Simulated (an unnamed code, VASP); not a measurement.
# Cross-check of BP between VASP and the unnamed code

Aim: how closely do two programs agree when they are given the same cell, functional and k mesh? The cell is taken from a series of runs on this material, whose earlier steps may have relaxed, scaled, displaced or heated it; both programs get it as it stands.

Calculated with the unnamed code; plane waves, with VASP 6.6.1 beside it; PBE.

## (1) Starting point

Symmetry: F-43m, No. 216, cubic system. The conventional cell has a = 4.593 Å, b = 4.593 Å, c = 4.593 Å, α = 90.00°, β = 90.00°, γ = 90.00°. Nearest to B lie 4 P at 1.99 Å. Nearest to P lie 4 B at 1.99 Å. Farther neighbours are not listed.

Structure file:

```cif
data_structure
_symmetry_space_group_name_H-M 'P 1'
_symmetry_Int_Tables_number 1
_cell_length_a 3.2480
_cell_length_b 3.2480
_cell_length_c 3.2480
_cell_angle_alpha 60.000
_cell_angle_beta 60.000
_cell_angle_gamma 60.000
_cell_volume 24.23
loop_
_atom_site_label
_atom_site_type_symbol
_atom_site_fract_x
_atom_site_fract_y
_atom_site_fract_z
_atom_site_occupancy
B1 B 0.00000 0.00000 0.00000 1
P2 P 0.25000 0.25000 0.25000 1
```

## (2) the unnamed code: zone-centre phonons, PBE

The unnamed code runs on its default PAW (the set named soft_2) files.

Second derivatives magnify differences that forces hide, and they need a tight electronic threshold.

input.yaml

```yaml
crystal:
  lattice:
    - [0.0, 2.2967034705, 2.2967034705]
    - [2.2967034705, 0.0, 2.2967034705]
    - [2.2967034705, 2.2967034705, 0.0]
  atoms:
    - { symbol: B, position: [0.0, 0.0, 0.0] }
    - { symbol: P, position: [0.25, 0.25, 0.25] }
kpoints:
  mp_grid: { grid: [12, 12, 12] }
hamiltonian:
  xc: pbe
scf:
  occupations: { method: fixed }
output:
  eigenvalues: true
phonons:
  method: dfpt
  dielectric: true
  rigid_motions: translations
  qmesh: [4, 4, 4]
  temperatures: { t_max: 1000, t_step: 50 }
  qpath:
    path:
      - [[0.0, 0.0, 0.0], [-0.5, -0.5, 0.0], [-0.375, -0.375, 0.25]]
      - [[-0.375, 0.0, 0.375], [0.0, 0.0, 0.0], [0.0, 0.0, 0.5], [-0.5, -0.25, 0.25], [-0.5, -0.5, 0.0]]
    npoints: 10
```

Launch:

```console
$ dft run input.yaml --threads 2 --pin off --max-ram 5120MiB --backend cpu --events-out ev --progress --plain --runs-dir out
```

Numbers of over 12 decimals in the logs are rounded to 6 here.

Output:

```text
Warning: phonons: the dynamical matrix that this run interpolates holds no multipole term above the dipole-dipole one, and a site of this crystal is no centre of inversion, so its interpolated transverse optical and acoustic branches and sound speeds can stay off near Gamma, and the density of states and the thermodynamics with them. What a run solves at a wave vector of phonons.qpoints, Gamma apart, where the deck admits one, is free of this, and under fd what a larger phonons.supercell samples
Engine: dft, x86_64-unknown-linux-gnu
Pseudopotentials: kind: paw
Pseudopotential: B, paw, valence charge 3, recommended cutoff 420 eV (normal), B.paw
Pseudopotential: P, paw, valence charge 5, recommended cutoff 420 eV (normal), P.paw
Functional definition: PBE
  parameter kappa = 0.804
  parameter beta = 0.066725
  exchange = pbe_x(kappa = kappa, mu = beta*pi^2/3)
  correlation = pbe_c(beta = beta)
Crystal: 2 atoms, lattice volume = 24.230 Å³
Basis set: ecut = 420 eV, 459 PW (Γ), exchange–correlation on 48×48×48 points (8 copies of the dense FFT grid, shifted against one another)
Bands: 8, of which v1, the nominal top of the filled ones, is band 4 counted from 1 (3 counted from 0)
Symmetry: 24 space group operations
k-points: 280 of 1728 (irreducible under 4 space group operations, time reversal used)
Non-local potential: B, projectors of the file, l = 0: 2, l = 1: 2, l = 2: 1
Non-local potential: P, projectors of the file, l = 0: 2, l = 1: 2, l = 2: 2
PAW form: soft (Blöchl's): semilocal exchange-correlation on the pseudo side does not see the compensation charge
PAW one-centre angular grid: B, 110 points (default); XC on 64 Gauss nodes
PAW one-centre angular grid: P, 110 points (default); XC on 64 Gauss nodes
Initial density: superposition of atomic densities (neutral atoms: chi_scale 0, normalization atom), corrected by the library's trained network
Initial wavefunctions: pseudopotential atomic-orbital guess
Functional: x = pbe(κ = 0.804, μ = 0.219515), c = pbe(β = 0.066725)
SCF iter   1: F=—  HF=-912.437033 eV  |F-HF|=—  |Δ(HF+E_count)|=         —  Δρ=1.56e-3  dr2=5.75e-4  ethr=1.77e-3  ⟨swp⟩=5.1  Hψ=16444  notcnv=0  defer=540
preconditioner: auto → none  [insulator: Δε(μ)=1.287 eV  Ē_g=12.527 eV  n_scr=0 (ndim 8)  ℏωp=21.3 eV  f_vac=0.000  ε∞_Penn≈3.9]
SCF iter   2: F=—  HF=-912.437112 eV  |F-HF|=—  |Δ(HF+E_count)|=   7.90e-5  Δρ=9.05e-4  dr2=2.09e-4  ethr=7.19e-6  ⟨swp⟩=2.4  Hψ=6216  notcnv=0  defer=546
SCF iter   3: F=—  HF=-912.437064 eV  |F-HF|=—  |Δ(HF+E_count)|=   4.81e-5  Δρ=4.06e-4  dr2=2.02e-5  ethr=2.62e-6  ⟨swp⟩=2.0  Hψ=3156  notcnv=0  defer=537
SCF iter   4: F=—  HF=-912.437084 eV  |F-HF|=—  |Δ(HF+E_count)|=   2.02e-5  Δρ=1.54e-4  dr2=7.51e-6  ethr=2.53e-7  ⟨swp⟩=2.0  Hψ=3361  notcnv=0  defer=520
SCF iter   5: F=—  HF=-912.437082 eV  |F-HF|=—  |Δ(HF+E_count)|=   2.10e-6  Δρ=5.54e-5  dr2=9.80e-7  ethr=9.39e-8  ⟨swp⟩=1.9  Hψ=2958  notcnv=0  defer=462
SCF iter   6: F=—  HF=-912.437082 eV  |F-HF|=—  |Δ(HF+E_count)|=   1.44e-7  Δρ=1.68e-5  dr2=9.00e-8  ethr=1.22e-8  ⟨swp⟩=2.0  Hψ=3247  notcnv=0  defer=455
SCF iter   7: F=—  HF=-912.437082 eV  |F-HF|=—  |Δ(HF+E_count)|=   2.71e-8  Δρ=2.80e-6  dr2=2.51e-9  ethr=1.13e-9  ⟨swp⟩=2.0  Hψ=3236  notcnv=0  defer=455
SCF iter   8: F=-912.437082 eV  HF=-912.437082 eV  |F-HF|=2.50e-12  |Δ(HF+E_count)|=  7.56e-10  Δρ=1.14e-7  dr2=3.79e-12  ethr=1.25e-12  ⟨swp⟩=9.2  Hψ=17309  notcnv=0
SCF 1 converged in 8 iterations: F = -912.437082 eV  dr2 = 3.79e-12
  greatest PAW one-centre occupation: 0.773 electrons in one spin orbital (limit 2), on the P atom at site 1 (counted from 0), in its partial waves of l = 0
NSCF: frozen V_eff on 1 k-points
DFPT response loops at Γ: preconditioner auto → none (the input reference at scf.mixing.eps_inf says where Resta's filter doesn't serve); β = 0.50; Broyden in place of MSR1
── the response to a field inside a basis, on 12×12×12 k-points: an SCF that follows is theirs, and a resumed run solves both again ──
Bands: 5, of which v1, the nominal top of the filled ones, is band 4 counted from 1 (3 counted from 0)
k-points: 182 of 1728 (irreducible under 6 space group operations, time reversal used)
Initial density: handed on by an earlier stage of this run
Initial wavefunctions: pseudopotential atomic-orbital guess (no wavefunctions were taken with the density)
Eigensolver: Dense (182 Hₖ)
SCF iter   1: F=—  HF=-912.437451 eV  |F-HF|=—  |Δ(HF+E_count)|=         —  Δρ=1.38e-4  dr2=6.15e-7  ethr=1.00e-1
preconditioner: auto → none  [insulator: Δε(μ)=1.452 eV  Ē_g=9.725 eV  n_scr=0 (ndim 8)  ℏωp=21.3 eV  f_vac=0.000  ε∞_Penn≈5.8]
SCF iter   2: F=—  HF=-912.437453 eV  |F-HF|=—  |Δ(HF+E_count)|=   1.88e-6  Δρ=7.19e-5  dr2=1.74e-7  ethr=7.69e-9
SCF iter   3: F=-912.437454 eV  HF=-912.437454 eV  |F-HF|=1.97e-8  |Δ(HF+E_count)|=   6.84e-7  Δρ=1.20e-5  dr2=3.46e-8  ethr=2.17e-9
SCF 1 converged in 3 iterations: F = -912.437454 eV  dr2 = 3.46e-8
DFPT response loops at Γ: mixed as the last ones told, above
NSCF: frozen V_eff on 72 k-points
NSCF: frozen V_eff on 1872 k-points
DFPT response loops at q = (0, 0, 0.25) (fractional): mixed as the last ones told, above
NSCF: frozen V_eff on 952 k-points
[...]
Internal energy: -912.437082 eV  (E = F + TS)
E sigma→0 (E₀):  -912.437082 eV
Fermi energy:    8.773532 eV
--- Per-component energies (eV) ---
  E_band       = 19.377790
  E_kinetic    = 119.912235
  E_local      = -70.496595  (includes V_loc(G=0)·N_el)
  E_nonlocal   = 44.804938
  E_hartree    = 17.515778
  E_xc         = -94.253855
  E_vxc        = -99.743490  (∫ρ·V_xc dr)
  E_paw        = -647.871742  (= ΣΔE_a)
  E_vpaw       = -10.130852  (= ΣTr[D̂ρ^β])
  E_aug_tail   = 0.000000  (compensation charges beyond the density's cutoff)
  E_ewald      = -282.047841
  E_smearing   = -0.000000  (= −TS)
  E_closure    = 0.000000  (closes the sum)
  Σ components = -912.437082   (vs F -912.437082, Δ=0.00e0)
--- Band table (eV; the first three rows and the last of 280) ---
  k-point 0: bands = ["-6.3622", "8.7735", "8.7735", "8.7735", "12.1262", "12.1262", "12.1262", "15.5976"]
  k-point 1: bands = ["-6.2408", "7.8323", "8.5670", "8.5670", "12.4108", "12.4108", "12.4497", "15.9909"]
  k-point 2: bands = ["-5.8798", "5.9987", "8.1295", "8.1295", "12.6573", "13.0024", "13.0024", "16.9850"]
  k-point 279: bands = ["-1.4534", "0.8668", "3.3099", "3.5148", "14.1074", "15.4529", "15.7915", "16.0035"]
--- Phonons (Γ-DFPT): 2 representative perturbations + reference, on 280 of 1728 k-points (Σ response iterations 6) ---
  k mesh reduced under 4 symmetry operations, with k and −k counted as one. Each operation leaves every solved perturbation unchanged. A smaller set is not considered because the run solves the response to a homogeneous field
  ASR residual: 4.315e-5 → 0.000e0 eV/Å²; symmetrization residual: 2.818e-7 eV/Å²
  ASR residual per site (eV/Å²): 2.28e-5 4.31e-5
  Γ frequencies (cm⁻¹): 0.00 0.00 0.00 776.08 776.08 776.08
  ε∞ (high-frequency dielectric tensor):
        9.177092    -0.000000     0.000000
       -0.000000     9.177092     0.000000
        0.000000     0.000000     9.177092
  ε⁰ (static dielectric tensor: ions relaxed, cell fixed):
        9.243194    -0.000000     0.000000
       -0.000000     9.243194     0.000000
        0.000000     0.000000     9.243194
  ε⁰ − ε∞ (ionic part):
        0.066102    -0.000000     0.000000
       -0.000000     0.066102    -0.000000
        0.000000    -0.000000     0.066102
  softest optical mode at Γ: 776.08 cm⁻¹; the repairs (sum rule, projections) moved no ω² at Γ by more than (0.78 cm⁻¹)²
  Born effective charges Z* (e; rows j = field, columns β = displacement):
    site 0:
        -0.39635    0.00000   -0.00000
        -0.00000   -0.39635    0.00000
         0.00000    0.00000   -0.39635
    site 1:
         0.39635   -0.00000    0.00000
         0.00000    0.39635   -0.00000
        -0.00000   -0.00000    0.39635
  Z* charge neutrality: 2.457e-5 e pre-enforcement
  solved inside a basis spanned on kpoints, on 12×12×12 k-points, its susceptibility summed on 16×16×16: ε∞ is read to err by 2.6e-2, Z* by 5.4e-3 e (field_mesh: kpoints solves on kpoints); Z* is corrected for what the basis lacks
  optical modes at Γ without the LO–TO term, one row a degenerate level:
      ω (cm⁻¹)  modes    IR ((D/Å)²/amu)
        776.08      3             1.3569
  optical modes at Γ + LO–TO along q̂ = [1.0000, 0.0000, 0.0000]:
      ω (cm⁻¹)  modes    IR ((D/Å)²/amu)
        776.08      2             0.9046
        778.87      1             0.4523
  optical modes at Γ + LO–TO along q̂ = [0.0000, 1.0000, 0.0000]:
      ω (cm⁻¹)  modes    IR ((D/Å)²/amu)
        776.08      2             0.9046
        778.87      1             0.4523
  optical modes at Γ + LO–TO along q̂ = [0.0000, 0.0000, 1.0000]:
      ω (cm⁻¹)  modes    IR ((D/Å)²/amu)
        776.08      2             0.9046
        778.87      1             0.4523
--- Phonons (arbitrary-q DFPT): 8 irreducible q on the 4×4×4 mesh ---
  q = [0.0000, 0.0000, 0.0000] (star 1, of the zone-centre solve; hermiticity 3.18e-8, symmetrization 9.24e-16): -0.00 0.00 0.00 776.08 776.08 776.08
  q = [0.0000, 0.0000, 0.2500] (star 8, 2 solved perturbations on 936 of 1728 k-point pairs; hermiticity 2.47e-8, symmetrization 5.66e-15): 177.20 177.20 332.06 745.89 745.89 761.69
  q = [0.0000, 0.0000, -0.5000] (star 4, 2 solved perturbations on 476 of 1728 k-point pairs; hermiticity 1.32e-8, symmetrization 2.83e-15): 225.65 225.65 489.40 728.03 730.57 730.57
  q = [0.0000, 0.2500, 0.2500] (star 6, 4 solved perturbations in 1608 linear systems a pass and spin channel, the states on 510 of 1728 k-point pairs; hermiticity 2.56e-8, symmetrization 1.78e-15): 235.82 235.82 350.27 713.36 713.36 774.65
  q = [0.0000, 0.2500, -0.5000] (star 24, 4 solved perturbations in 5328 linear systems a pass and spin channel, the states on 1728 of 1728 k-point pairs; hermiticity 1.98e-8, symmetrization 2.44e-15): 283.65 356.69 443.74 667.24 691.05 749.18
  q = [0.0000, 0.2500, -0.2500] (star 12, 4 solved perturbations in 2892 linear systems a pass and spin channel, the states on 936 of 1728 k-point pairs; hermiticity 2.96e-8, symmetrization 5.19e-15): 261.00 344.70 399.02 681.79 705.45 749.49
  q = [0.0000, -0.5000, -0.5000] (star 3, 4 solved perturbations in 886 linear systems a pass and spin channel, the states on 280 of 1728 k-point pairs; hermiticity 2.57e-8, symmetrization 3.11e-15): 314.18 314.18 510.73 670.47 670.47 757.30
  q = [0.2500, -0.5000, -0.2500] (star 6, 4 solved perturbations in 1544 linear systems a pass and spin channel, the states on 510 of 1728 k-point pairs; hermiticity 2.07e-8, symmetrization 3.72e-15): 362.72 408.53 422.05 636.93 669.36 739.62
  sum rule: each row above includes the acoustic sum rule's correction from the zone centre's row sums; it moved no ω² by more than (0.76 cm⁻¹)²
  mesh force constants: q→R imaginary residual 1.18e-18; ASR residual 4.315e-5 → 0.000e0 eV/Å²; symmetrization residual 1.066e-14 eV/Å²
  interpolated dispersion: 63 rows × 6 modes
  density of states and harmonic sums: on the 24×24×24 q-mesh, interpolated from the force constants of a 4×4×4 supercell (with the dipole–dipole term)
  largest difference from the sums on the solved wave vectors: F 7.94e-3 eV, S 1.20e-5 and C_V 4.02e-6 eV/K
  zero-point energy: 0.193930 eV/cell   skipped modes (ω ≤ 0): 3   left out of the sums: 3.62e-5 of the cell's modes: C_V's classical limit lies that fraction below 3 k_B per atom; for a crystal, a wire or a layer, F and S can be off by more, and a phonons.interpolated_qmesh denser along its periods is the remedy for the sampling
[key lines of the parts left out:]
SCF converged after 8 iterations
Free energy (F): -912.437082 eV
```

Elapsed: 63 s, on 2 threads of Intel Xeon 6975P-C (Granite Rapids), shared host.

The column dr2 measures how far the density is from self-consistency, as an energy; F and HF (Harris–Foulkes) agree once it is small.

(Continued in part 2 of 2.)

[Lines on the potential files, build, host, timing and source positions are cut from VASP's logs without a mark.]

[Logs are printed without paths, hosts, clocks, repeated set-up lines and the standing remarks that a program may print on its own settings, such as how far it seeks lower states.]

[Hosts, paths, dates, database ids (printed as entryN), source tags and the programs' standing remarks are cut or masked in the printed files.]

[VASP runs that did not converge can be left out without a line of their own.]
